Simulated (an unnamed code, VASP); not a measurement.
# Cross-check of ZnSe (Stilleite) between VASP and the unnamed code, part 2 of 2

Aim: how closely do two programs agree when they are given the same cell, functional and k mesh? The structure shown is the end of the unnamed-code relaxation below.

VASP 6.6.1 and the unnamed code.

So far. Step 6 (VASP: single point, LDA, pair 2): The run ends at a pressure of -0.19 GPa, with forces up to 0.0028 eV/Å.

## Step 7: Side by side

What differs besides the data sets and the points named for the pairs above, as far as they apply: the data sets hold 28 valence electrons in the unnamed code (on its PAW soft_1 files) and 18 in VASP. Total energies have different zeros and are not compared.

Compared:

```csv
quantity,unnamed code,VASP,difference
pressure (GPa),-0.55,-0.19,-0.36
gap on the k mesh (eV),1.158,1.201,-0.043
```

The largest component of a force difference here is 2 meV/Å. A gap on the mesh is an upper bound, since the band edges may lie between its points.

## Step 8: unnamed code: relaxation, LDA

This run makes the geometry at which the two programs are then compared. The cell compared in this pair holds 43.62 Å³, against 43.47 Å³ for the pair before.

The structure compared here is the end of the unnamed-code relaxation.

Contents of input.yaml:

```yaml
crystal:
  lattice:
    - [0.0414257978, 2.8257598906, 2.749102248]
    - [2.8257598906, 0.0414257978, 2.749102248]
    - [2.8671856885, 2.8671856885, 1.0e-10]
  atoms:
    - { symbol: Zn, position: [-0.0017474301, -0.0017474301, 0.0017474301] }
    - { symbol: Se, position: [0.7517474301, 0.7517474301, 0.7482525699] }
  conventional_axes: [[0, 0, 1], [1, -1, 0], [1, 1, -1]]
kpoints:
  mp_grid: { grid: [12, 12, 12] }
hamiltonian:
  xc: lda
  pseudopotentials: { kind: paw, paw: { folder: soft_1 }, xc_functional: pbe }
scf:
  occupations: { method: gaussian, width: 0.02 }
output:
  forces: true
  stress: true
  eigenvalues: true
relax:
  adjacent_minimum: "off"
  f_tol: 0.001
  max_steps: 60
  cell: { stress_tol: 0.01, fix: [a, angles] }
```

Started as:

```bash
$ dft run input.yaml --threads 4 --pin off --max-ram 10240MiB --backend cpu --events-out ev --progress --plain --runs-dir out
```

Numbers of over 12 decimals in the logs are rounded to 6 here.

The log of the run:

```text
[...]
Crystal: 2 atoms, lattice volume = 43.893 Å³
Basis set: ecut = 420 eV, 881 PW (Γ)
Bands: 18, of which v1, the nominal top of the filled ones, is band 14 counted from 1 (13 counted from 0)
Symmetry: 4 space group operations
[...]
k-points: 280 of 1728 (time reversal used)
[...]
--- Relaxed structure (3 steps of the walk, 3 accepted, 1 SCFs on fresh bases) ---
[...]
cell:  # Å, volume = 43.6212 Å³
    - [0.041174, 2.826012, 2.731570]
    - [2.826012, 0.041174, 2.731570]
    - [2.8671856885, 2.8671856885, 1.0214751101085642e-10]
  atoms:
    - { symbol: Zn, position: [-0.00259266, -0.00259266, 0.00259266] }
    - { symbol: Se, position: [0.752593, 0.752593, 0.747407] }
[key lines of the parts left out:]
SCF converged after 7 iterations
Free energy (F): -8630.851602 eV
Fermi energy:    7.429088 eV
P = ⅓ Tr σ = -0.8072 GPa (-8.072 kbar)
```

The job ended after 29 s (4 threads of Arm Neoverse V1, shared host; peak memory 0.56 GiB).

## Step 9: VASP: single point, LDA, pair 3

The same cell, functional (in two slightly different forms), mesh and smearing now go to VASP, with its own data sets.

Contents of INCAR:

```
SYSTEM = ZnSe
PREC = Accurate
ENCUT = 500
EDIFF = 1E-06
NELM = 120
ISMEAR = 0
SIGMA = 0.02
LREAL = .FALSE.
ALGO = Normal
GGA = CA
NBANDS = 15
LORBIT = 11
LWAVE = .FALSE.
LCHARG = .FALSE.
ISIF = 2
LASPH = .TRUE.
GGA_COMPAT = .FALSE.
EFERMI = MIDGAP
KPAR = 2
```

Contents of POSCAR:

```
ZnSe
1.0
    0.0411739084      2.8260117801      2.7315701093
    2.8260117801      0.0411739084      2.7315701093
    2.8671856885      2.8671856885      0.0000000001
Zn Se
1 1
Direct
    0.9974073433      0.9974073433      0.0025926567
    0.7525926567      0.7525926567      0.7474073433
```

Contents of KPOINTS:

```
Automatic mesh
0
Gamma
12 12 12
0 0 0
```

PAW data sets: Zn and Se (LDA family, release 64).

Started as:

```bash
$ mpirun -np 2 vasp_std
```

The log of the run:

```text
[... set-up lines as in an earlier step ...]
 entering main loop
       N       E                     dE             d eps       ncg     rms          rms(c)
DAV:   1     0.847496570161E+02    0.84750E+02   -0.87073E+03  8408   0.135E+03
DAV:   2    -0.218111798744E+01   -0.86931E+02   -0.82080E+02  9226   0.257E+02
DAV:   3    -0.762869034800E+01   -0.54476E+01   -0.54239E+01 10248   0.641E+01
DAV:   4    -0.767540006216E+01   -0.46710E-01   -0.46703E-01  9968   0.631E+00
[...]
DAV:  10    -0.736395894185E+01   -0.17019E-04   -0.11312E-04 10207   0.114E-01    0.181E-02
DAV:  11    -0.736395242175E+01    0.65201E-05   -0.14650E-05 12851   0.635E-02    0.415E-03
DAV:  12    -0.736395247377E+01   -0.52018E-07   -0.25326E-06  9632   0.118E-02
   1 F= -.73639525E+01 E0= -.73639525E+01  d E =0.000000E+00
```

Hardware: 2 MPI ranks of Intel Xeon Platinum 8488C (Sapphire Rapids), shared host.

From OUTCAR (step 9):

```text
  Total       -0.2320417     -0.2320417      0.0958869     -0.3327540     -0.0000000     -0.0000000
  in kB       -8.5227278     -8.5227278      3.5218564    -12.2218180     -0.0000000     -0.0000000
  external PRESSURE =      -4.5078664 kB  Pullay stress =       0.0000000 kB

 POSITION                                       TOTAL-FORCE (eV/Angst)
 -----------------------------------------------------------------------------------
      2.86719      2.86719      5.44898         0.000000      0.000000     -0.003583
      4.30078      4.30078      4.11152        -0.000000     -0.000000      0.003583
 -----------------------------------------------------------------------------------
    total drift:                                0.000000      0.000000     -0.001110

  FREE ENERGIE OF THE ION-ELECTRON SYSTEM (eV)
  ---------------------------------------------------
  free  energy   TOTEN  =        -7.3639524738 eV

  energy  without entropy=       -7.3639524738  energy(sigma->0) =       -7.36395247

[... 1 part as in an earlier step ...]

[... 2 further parts left out ...]
[key lines of the parts left out:]
E-fermi :   2.5394
```

The run ends at a pressure of -0.45 GPa, with forces up to 0.0036 eV/Å.

## Step 10: Side by side

What differs besides the data sets and the points named for the pairs above, as far as they apply: the data sets hold 28 valence electrons in the unnamed code (on its PAW soft_1 files) and 18 in VASP. Total energies have different zeros and are not compared.

Both answers:

```csv
quantity,unnamed code,VASP,difference
pressure (GPa),-0.81,-0.45,-0.36
gap on the k mesh (eV),1.116,1.158,-0.042
```

The largest component of a force difference here is 3 meV/Å. A gap on the mesh is an upper bound, since the band edges may lie between its points.

## Step 11: What came out

```yaml
difference_in_gap_on_the_k_mesh_single_point_lda_pair_1: -0.043 eV
difference_in_gap_on_the_k_mesh_single_point_lda_pair_2: -0.043 eV
difference_in_gap_on_the_k_mesh_single_point_lda_pair_3: -0.042 eV
```

**Reading.** The difference in gap on the k mesh is -0.043 eV (single point, LDA, pair 1), within the 0.08 eV picked in this series as the mark of a large difference. The data sets hold unlike numbers of valence electrons (28 in the unnamed code and 18 in VASP), so part of the differences may come from the potentials. 3 further pairs of this series are not shown here. Such differences can come from data sets, numerical settings and the points named under the comparisons, not from the functional's error against experiment.

[Lines on the potential files, build, host, timing and source positions are cut from VASP's logs without a mark.]

[Logs are printed without paths, hosts, clocks, repeated set-up lines and the standing remarks that a program may print on its own settings, such as how far it seeks lower states.]

[Hosts, paths, dates, database ids (printed as entryN), source tags and the programs' standing remarks are cut or masked in the printed files.]

[VASP runs that did not converge can be left out without a line of their own.]
